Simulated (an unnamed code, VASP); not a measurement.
# CdI2: VASP beside the unnamed code

Aim: how closely do two programs agree when they are given the same cell, functional and k mesh? The cell is taken from a series of runs on this material, whose earlier steps may have relaxed, scaled, displaced or heated it; both programs get it as it stands.

Method: plane waves, with VASP 6.6.1 beside it; PBEsol, in the unnamed code.

## (1) The starting structure

It takes space group P-3m1 (No. 164, trigonal). The conventional cell has a = 4.216 Å, b = 4.216 Å, c = 6.813 Å, α = 90.00°, β = 90.00°, γ = 120.00°. Nearest to I lie 3 Cd at 2.97 Å. Nearest to Cd lie 6 I at 2.97 Å. Farther neighbours and most contacts between anions are not listed.

As a file:

```xyz
3
Lattice="4.2155 0.0000 0.0000 -2.1078 3.6507 0.0000 0.0000 0.0000 6.8130" Properties=species:S:1:pos:R:3 pbc="T T T"
I     2.1078    1.2169    5.1152
I     0.0000    2.4338    1.6978
Cd    0.0000    0.0000    0.0000
```

## (2) VASP: single point, PBEsol

With cell and atoms fixed, the geometry can't cause a difference; cores, projectors, grids and the points listed under the comparison can.

Lines of VASP's logs that name or quote its potential files are left out.

INCAR

```
  ALGO = Normal
  EDIFF = 1E-6
  ENCUT = 520
  GGA = PS
  ISIF = 2
  ISMEAR = 0
  LASPH = T
  LCHARG = F
  LREAL = F
  LWAVE = F
  NBANDS = 20
  NELM = 100
  PREC = Accurate
  SIGMA = 0.01
```

POSCAR

```
CdI2
1.0
    4.2155159203      0.0000000000      0.0000000000
   -2.1077579601      3.6507438771      0.0000000000
    0.0000000000      0.0000000000      6.8129650559
I Cd
2 1
Direct
    0.6666666667      0.3333333333      0.7508000000
    0.3333333333      0.6666666667      0.2492000000
    0.0000000000      0.0000000000      0.0000000000
```

KPOINTS

```
k-points
0
Gamma
  7 7 4
```

Potentials, in the order of the species: I and Cd (PBE family, release 64).

The run is started by

```
mpirun -np 1 vasp_std > vasp.out
```

Numbers of over 12 decimals in the logs are rounded to 6 here.

Log:

```text
[banner, memory and clock lines left out]
POSCAR found type information on POSCAR I Cd
 POSCAR found :  2 types and       3 ions
|                                                                             |
|                                                                             |
|     You enforced a specific xc type in the INCAR file but a different       |
|     [... a line on the potential file left out ...]
|     I HOPE YOU KNOW WHAT YOU ARE DOING!                                     |
|                                                                             |

 LDA part: xc-table for (Slater+PW92), standard interpolation
 POSCAR, INCAR and KPOINTS ok, starting setup
 FFT: planning ... GRIDC
 FFT: planning ... GRID_SOFT
 FFT: planning ... GRID
 WAVECAR not read
 entering main loop
N       E                     dE             d eps       ncg     rms          rms(c)
DAV:   1     0.159482097689E+03    0.15948E+03   -0.11603E+04  1120   0.111E+03
DAV:   2     0.322230125380E+01   -0.15626E+03   -0.15027E+03  1292   0.250E+02
DAV:   3    -0.653838228252E+01   -0.97607E+01   -0.97216E+01  1332   0.621E+01
DAV:   4    -0.669736218415E+01   -0.15898E+00   -0.15895E+00  1444   0.756E+00
DAV:   5    -0.669968665992E+01   -0.23245E-02   -0.23244E-02  1340   0.869E-01    0.667E+00
DAV:   6    -0.639940191968E+01    0.30028E+00   -0.58680E-01  1200   0.846E+00    0.547E+00
DAV:   7    -0.637489650053E+01    0.24505E-01   -0.18093E-01  1292   0.268E+00    0.222E+00
DAV:   8    -0.637354446173E+01    0.13520E-02   -0.25105E-02  1228   0.174E+00    0.382E-01
DAV:   9    -0.637330804730E+01    0.23641E-03   -0.24706E-03  1300   0.549E-01    0.133E-01
DAV:  10    -0.637329579448E+01    0.12253E-04   -0.28458E-04  1264   0.164E-01    0.384E-02
DAV:  11    -0.637329987661E+01   -0.40821E-05   -0.25999E-05  1292   0.431E-02    0.192E-02
DAV:  12    -0.637329981951E+01    0.57097E-07   -0.16597E-06   892   0.130E-02
   1 F= -.63732998E+01 E0= -.63732998E+01  d E =-.192063E-49
```

From OUTCAR (step 2):

```text
 ion  position               nearest neighbor table
   1  0.667  0.333  0.751-   3 2.97   3 2.97   3 2.97
   2  0.333  0.667  0.249-   3 2.97   3 2.97   3 2.97
   3  0.000  0.000  0.000-   1 2.97   2 2.97   1 2.97   2 2.97   1 2.97   2 2.97

----------------------------------------------------------------------------------------

  volume of cell :     104.8500

  direct lattice vectors                    reciprocal lattice vectors
     4.215515920  0.000000000  0.000000000     0.237218888  0.136958389  0.000000000
    -2.107757960  3.650743877  0.000000000     0.000000000  0.273916778  0.000000000
     0.000000000  0.000000000  6.812965056     0.000000000  0.000000000  0.146778971

 Following reciprocal coordinates:
            Coordinates               Weight
  0.000000  0.000000  0.000000      1.000000
  0.142857  0.000000  0.000000      6.000000
  0.285714  0.000000  0.000000      6.000000
  0.428571  0.000000  0.000000      6.000000
  0.142857  0.142857  0.000000      6.000000
  0.285714  0.142857  0.000000     12.000000
  0.428571  0.142857  0.000000      6.000000
  0.285714  0.285714  0.000000      6.000000
  0.000000  0.000000  0.250000      2.000000
  0.142857  0.000000  0.250000      6.000000
  0.000000  0.142857  0.250000      6.000000
  0.285714  0.000000  0.250000      6.000000
  0.000000  0.285714  0.250000      6.000000
  0.428571  0.000000  0.250000      6.000000
  0.000000  0.428571  0.250000      6.000000
  0.142857  0.142857  0.250000     12.000000
  0.285714  0.142857  0.250000     12.000000
 -0.142857  0.428571  0.250000     12.000000
  0.428571  0.142857  0.250000     12.000000
  0.285714  0.285714  0.250000     12.000000
  0.000000  0.000000  0.500000      1.000000
  0.142857  0.000000  0.500000      6.000000
  0.285714  0.000000  0.500000      6.000000
  0.428571  0.000000  0.500000      6.000000
 [... further k-points ...]
   k-points           NKPTS =     28   k-points in BZ     NKDIM =     28   number of bands    NBANDS=     20
[...]
17       8.5208      0.00000
     18       8.8868      0.00000
     19      11.1236      0.00000
     20      12.2727      0.00000

 k-point    15 :       0.0000    0.4286    0.2500
  band No.  band energies     occupation
      1      -9.5331      2.00000
      2      -9.3588      2.00000
      3      -5.4546      2.00000
      4      -5.3838      2.00000
      5      -5.2730      2.00000
      6      -5.2141      2.00000
      7      -5.1317      2.00000
      8      -1.9491      2.00000
      9      -0.8375      2.00000
     10       0.4215      2.00000
     11       0.6441      2.00000
     12       1.4580      2.00000
     13       1.8138      2.00000
     14       4.4611      0.00000
     15       7.0698      0.00000
     16       8.6048      0.00000
     17       8.7838      0.00000
     18       8.9688      0.00000
     19      10.5589      0.00000
     20      12.0438      0.00000

 k-point    16 :       0.1429    0.1429    0.2500
  band No.  band energies     occupation
      1      -9.8154      2.00000
      2      -9.4368      2.00000
      3      -5.4589      2.00000
      4      -5.3814      2.00000
      5      -5.3145      2.00000
      6      -5.2782      2.00000
      7      -5.2593      2.00000
      8      -1.4623      2.00000
      9       0.1048      2.00000
     10       0.4539      2.00000
     11       1.1250      2.00000
     12       1.5553      2.00000
     13       1.9132      2.00000
     14       5.5020      0.00000
     15       7.7401      0.00000
     16       8.0192      0.00000
     17       8.9424      0.00000
     18       9.0323      0.00000
     19      10.1569      0.00000
     20      10.5892      0.00000

 k-point    17 :       0.2857    0.1429    0.2500
  band No.  band energies     occupation
      1      -9.5535      2.00000
      2      -9.4077      2.00000
      3      -5.4335      2.00000
      4      -5.3514      2.00000
      5      -5.2777      2.00000
      6      -5.2333      2.00000
      7      -5.1898      2.00000
      8      -1.6352      2.00000
      9      -0.8011      2.00000
     10       0.3075      2.00000
     11       0.4085      2.00000
     12       1.4235      2.00000
     13       1.8790      2.00000
     14       5.2720      0.00000
     15       7.3634      0.00000
     16       8.5212      0.00000
     17       8.5577      0.00000
     18       9.0181      0.00000
     19      10.3846      0.00000
     20      11.5097      0.00000

 [... further k-points ...]

------------------------ aborting loop because EDIFF is reached ----------------------------------------

  FORCE on cell =-STRESS in cart. coord.  units (eV):
  Direction    XX          YY          ZZ          XY          YZ          ZX
  --------------------------------------------------------------------------------------
  augment   -41.80754   -41.80752   -42.12127     0.00002    -0.00000     0.00000
  -------------------------------------------------------------------------------------
  Total        0.2532397      0.2532397      0.3443537      0.0000000      0.0000000     -0.0000000
  in kB        3.8696716      3.8696716      5.2619549      0.0000000      0.0000000     -0.0000000
  external PRESSURE =       4.3337660 kB  Pullay stress =       0.0000000 kB

 VOLUME and BASIS-vectors are now :
 -----------------------------------------------------------------------------
  energy-cutoff  :      520.00
  volume of cell :      104.85
      direct lattice vectors                 reciprocal lattice vectors
     4.215515920  0.000000000  0.000000000     0.237218888  0.136958389  0.000000000
    -2.107757960  3.650743877  0.000000000     0.000000000  0.273916778  0.000000000
     0.000000000  0.000000000  6.812965056     0.000000000  0.000000000  0.146778971

 POSITION                                       TOTAL-FORCE (eV/Angst)
 -----------------------------------------------------------------------------------
      2.10776      1.21691      5.11517         0.000000      0.000000     -0.045001
     -0.00000      2.43383      1.69779        -0.000000     -0.000000      0.045001
      0.00000      0.00000      0.00000        -0.000000      0.000000     -0.000000
 -----------------------------------------------------------------------------------
    total drift:                                0.000000     -0.000000      0.000000

  FREE ENERGIE OF THE ION-ELECTRON SYSTEM (eV)
  ---------------------------------------------------
  free  energy   TOTEN  =        -6.3732998195 eV

  energy  without entropy=       -6.3732998195  energy(sigma->0) =       -6.37329982

[... 7 further parts left out ...]
```

The run ends at a pressure of 0.43 GPa, with forces up to 0.045 eV/Å.

## (3) the unnamed code: single point, PBEsol

The unnamed code runs on its default PAW (the set named soft_2) files.

The same cell, functional and mesh now go to the unnamed code, which takes its cutoff from its data sets.

input.yaml

```yaml
crystal:
  lattice:
    - [4.2155159203, 0.0, 0.0]
    - [-2.1077579601, 3.6507438771, 0.0]
    - [0.0, 0.0, 6.8129650559]
  atoms:
    - { symbol: I, position: [0.6666666667, 0.3333333333, 0.7508] }
    - { symbol: I, position: [0.3333333333, 0.6666666667, 0.2492] }
    - { symbol: Cd, position: [0.0, 0.0, 0.0] }
kpoints:
  mp_grid: { grid: [7, 7, 4] }
scf:
  occupations: { method: fixed }
hamiltonian:
  xc: pbesol
  pseudopotentials: { kind: paw }
output:
  optics:
    e_range: [0, 14]
    de: 0.05
    sigma: 0.1
    nscf_kmesh: { grid: [6, 6, 4] }
    bands: { spectra_wanted_up_to: 14 }
```

The run is started by

```
dft run input.yaml --threads 4 --pin off --max-ram 8192MiB --backend cpu --events-out ev --progress --plain --runs-dir out
```

Log:

```text
Engine: dft, x86_64-unknown-linux-gnu
Pseudopotentials: kind: paw
Pseudopotential: I, paw, valence charge 17, recommended cutoff 420 eV (normal), I.paw
Pseudopotential: Cd, paw, valence charge 20, recommended cutoff 420 eV (normal), Cd.paw
Functional definition: PBEsol
  exchange = pbesol_x
  correlation = pbesol_c
Crystal: 3 atoms, lattice volume = 104.850 Å³
Basis set: ecut = 420 eV, 2009 PW (Γ)
Bands: 33, of which v1, the nominal top of the filled ones, is band 27 counted from 1 (26 counted from 0)
Symmetry: 12 space group operations
Space group: P-3m1 (ITA 164), of the structure as read, at distance tolerance 4.7e-5 Å
k-points: 28 of 196
Non-local potential: I, projectors of the file, l = 0: 2, l = 1: 2, l = 2: 2, l = 3: 2
Non-local potential: Cd, projectors of the file, l = 0: 3, l = 1: 2, l = 2: 2, l = 3: 1
PAW form: soft (Blöchl's): semilocal exchange-correlation on the pseudo side does not see the compensation charge
PAW frozen core: I, regenerated for the run's functional, and the local potential with it (the file was generated under x = pbe(κ = 0.804, μ = 0.219515), c = pbe(β = 0.066725))
PAW frozen core: Cd, regenerated for the run's functional, and the local potential with it (the file was generated under x = pbe(κ = 0.804, μ = 0.219515), c = pbe(β = 0.066725))
PAW one-centre angular grid: I, 590 points (default); XC on 64 Gauss nodes
PAW one-centre angular grid: Cd, 590 points (default); XC on 64 Gauss nodes
Initial density: superposition of atomic densities (neutral atoms: chi_scale 0, normalization atom), corrected by the library's trained network
Initial wavefunctions: pseudopotential atomic-orbital guess
Functional: x = pbesol(κ = 0.804, μ = 0.123457), c = pbesol(β = 0.046)
SCF iter   1: F=—  HF=-23050.328106 eV  |F-HF|=—  |Δ(HF+E_count)|=         —  Δρ=3.20e-3  dr2=1.05e-2  ethr=1.77e-3  ⟨swp⟩=5.1  Hψ=3275  notcnv=0  defer=101
preconditioner: auto → Resta (q_TF=auto, 2.443 Å⁻¹)  ε∞=3.6  [insulator: Δε(μ)=2.337 eV  Ē_g=11.549 eV  n_scr=22 (ndim 8)  ℏωp=18.5 eV  f_vac=0.127  ε∞_Penn≈3.6]
SCF iter   2: F=—  HF=-23050.325001 eV  |F-HF|=—  |Δ(HF+E_count)|=   3.10e-3  Δρ=1.32e-3  dr2=2.48e-3  ethr=1.94e-5  ⟨swp⟩=2.3  Hψ=1563  notcnv=0  defer=112
SCF iter   3: F=—  HF=-23050.324719 eV  |F-HF|=—  |Δ(HF+E_count)|=   2.83e-4  Δρ=3.66e-4  dr2=1.41e-4  ethr=4.59e-6  ⟨swp⟩=2.2  Hψ=1253  notcnv=0  defer=112
SCF iter   4: F=—  HF=-23050.324747 eV  |F-HF|=—  |Δ(HF+E_count)|=   2.79e-5  Δρ=1.50e-4  dr2=2.02e-5  ethr=2.60e-7  ⟨swp⟩=2.1  Hψ=1255  notcnv=0  defer=111
SCF iter   5: F=—  HF=-23050.324773 eV  |F-HF|=—  |Δ(HF+E_count)|=   2.67e-5  Δρ=3.15e-5  dr2=1.40e-6  ethr=3.73e-8  ⟨swp⟩=2.0  Hψ=1229  notcnv=0  defer=101
SCF iter   6: F=—  HF=-23050.324763 eV  |F-HF|=—  |Δ(HF+E_count)|=   1.06e-5  Δρ=9.11e-6  dr2=1.01e-7  ethr=2.59e-9  ⟨swp⟩=2.0  Hψ=1250  notcnv=0  defer=96
SCF iter   7: F=—  HF=-23050.324763 eV  |F-HF|=—  |Δ(HF+E_count)|=   1.19e-7  Δρ=1.95e-6  dr2=6.69e-9  ethr=1.87e-10  ⟨swp⟩=2.0  Hψ=1250  notcnv=0  defer=96
SCF iter   8: F=—  HF=-23050.324763 eV  |F-HF|=—  |Δ(HF+E_count)|=   3.62e-9  Δρ=4.56e-7  dr2=3.78e-10  ethr=1.24e-11  ⟨swp⟩=2.4  Hψ=1350  notcnv=0  defer=96
SCF iter   9: F=—  HF=-23050.324763 eV  |F-HF|=—  |Δ(HF+E_count)|=  1.27e-10  Δρ=1.48e-7  dr2=3.10e-11  ethr=1.00e-12  ⟨swp⟩=3.0  Hψ=1400  notcnv=0  defer=96
SCF iter  10: F=-23050.324763 eV  HF=-23050.324763 eV  |F-HF|=0.00e0  |Δ(HF+E_count)|=  2.18e-11  Δρ=3.83e-8  dr2=3.03e-12  ethr=1.00e-12  ⟨swp⟩=11.3  Hψ=4374  notcnv=0
SCF 1 converged in 10 iterations: F = -23050.324763 eV  dr2 = 3.03e-12
  greatest PAW one-centre occupation: 1.000 electrons in one spin orbital (limit 2), on the Cd atom at site 2 (counted from 0), in its partial waves of l = 0
NSCF: frozen V_eff on 24 k-points
output.optics: what the bands over the 58 summed would add to eps1, eps2 and the energy-loss function is held between a lower and an upper bound (7 Lanczos steps). eps1, eps2 and their loss function (loss_summed_bands) are given on every row as the summed bands alone make them. Along an axis, on a row where the two bounds hold the loss function to about 1 % of the greater of itself and 0.5 % of |1/eps|, its cell (loss_completed) is given, with the completed eps1 and eps2 that it is formed of (a cell that is left empty reads nan in the table and null in the record). The two bounds hold it so along every axis on all 281 rows up to 14.000 eV. [rest of the remark cut]
SCF converged after 10 iterations
Free energy (F): -23050.324763 eV
Harris-Foulkes:  -23050.324763 eV  (|F-HF|=0.00e0)
Internal energy: -23050.324763 eV  (E = F + TS)
E sigma→0 (E₀):  -23050.324763 eV
Fermi energy:    6.410686 eV
--- Per-component energies (eV) ---
  E_band       = -1248.866820
  E_kinetic    = 883.107219
  E_local      = -8319.337651  (includes V_loc(G=0)·N_el)
  E_nonlocal   = -140.312529
  E_hartree    = 4089.535293
  E_xc         = -428.984809
  E_vxc        = -476.808491  (∫ρ·V_xc dr)
  E_paw        = -13487.608510  (= ΣΔE_a)
  E_vpaw       = -1374.585892  (= ΣTr[D̂ρ^β])
  E_aug_tail   = 0.000048  (compensation charges beyond the density's cutoff)
  E_ewald      = -5647.890068
  E_core_change = 1.166244  (= ΣΔE_core)
  E_smearing   = -0.000000  (= −TS)
  E_closure    = -0.000000  (closes the sum)
  Σ components = -23050.324763   (vs F -23050.324763, Δ=0.00e0)
--- Band table (eV; the first three rows and the last of 28) ---
  k-point 0: bands = [... 23 lower, 6.0706, 6.2447, 6.2447, 6.2549, 8.8449, 10.7131, 12.6812, 12.6812, ... 2 higher]
  k-point 1: bands = [... 23 lower, 5.9916, 5.9916, 6.3366, 6.3366, 9.4855, 10.7567, 12.5694, 12.5694, ... 2 higher]
  k-point 2: bands = [... 23 lower, 5.9421, 5.9421, 6.3992, 6.3992, 10.0403, 10.7716, 12.4673, 12.4673, ... 2 higher]
  k-point 27: bands = [... 23 lower, 3.7791, 4.2472, 6.0378, 6.1315, 9.8059, 11.7759, 12.0443, 13.5091, ... 2 higher]
```

Wall time 84 s (4 threads of Intel Xeon at 2.50GHz (Skylake/Cascade Lake), shared host); peak memory 0.97 GiB.

## (4) Comparison

Known differences besides the potentials themselves: fixed occupations in the unnamed code, narrow Gaussian smearing in VASP; the data sets hold 54 valence electrons in the unnamed code (on its default PAW (the set named soft_2) files) and 26 in VASP; the cutoff is 420 eV in the unnamed code and 520 eV in VASP; the unnamed code makes its cores anew for this functional, VASP keeps those of its PBE data sets. Total energies have different zeros and are not compared.

Both answers:

```csv
quantity,unnamed code,VASP,difference
gap on the k mesh (eV),2.357,2.348,+0.009
```

A gap on the mesh is an upper bound, since the band edges may lie between its points.

## (5) Summary of results

```yaml
difference_in_gap_on_the_k_mesh_single_point_pbesol: 0.0095 eV
```

The difference in gap on the k mesh is 0.0095 eV (single point, PBEsol), within the 0.08 eV picked in this series as the mark of a large difference. The data sets hold unlike numbers of valence electrons (54 in the unnamed code and 26 in VASP), so part of the differences may come from the potentials. Such differences can come from data sets, numerical settings and the points named under the comparisons, not from the functional's error against experiment.

[Lines on the potential files, build, host, timing and source positions are cut from VASP's logs without a mark.]

[Logs are printed without paths, hosts, clocks, repeated set-up lines and the standing remarks that a program may print on its own settings, such as how far it seeks lower states.]

[Hosts, paths, dates, database ids (printed as entryN), source tags and the programs' standing remarks are cut or masked in the printed files.]

[VASP runs that did not converge can be left out without a line of their own.]
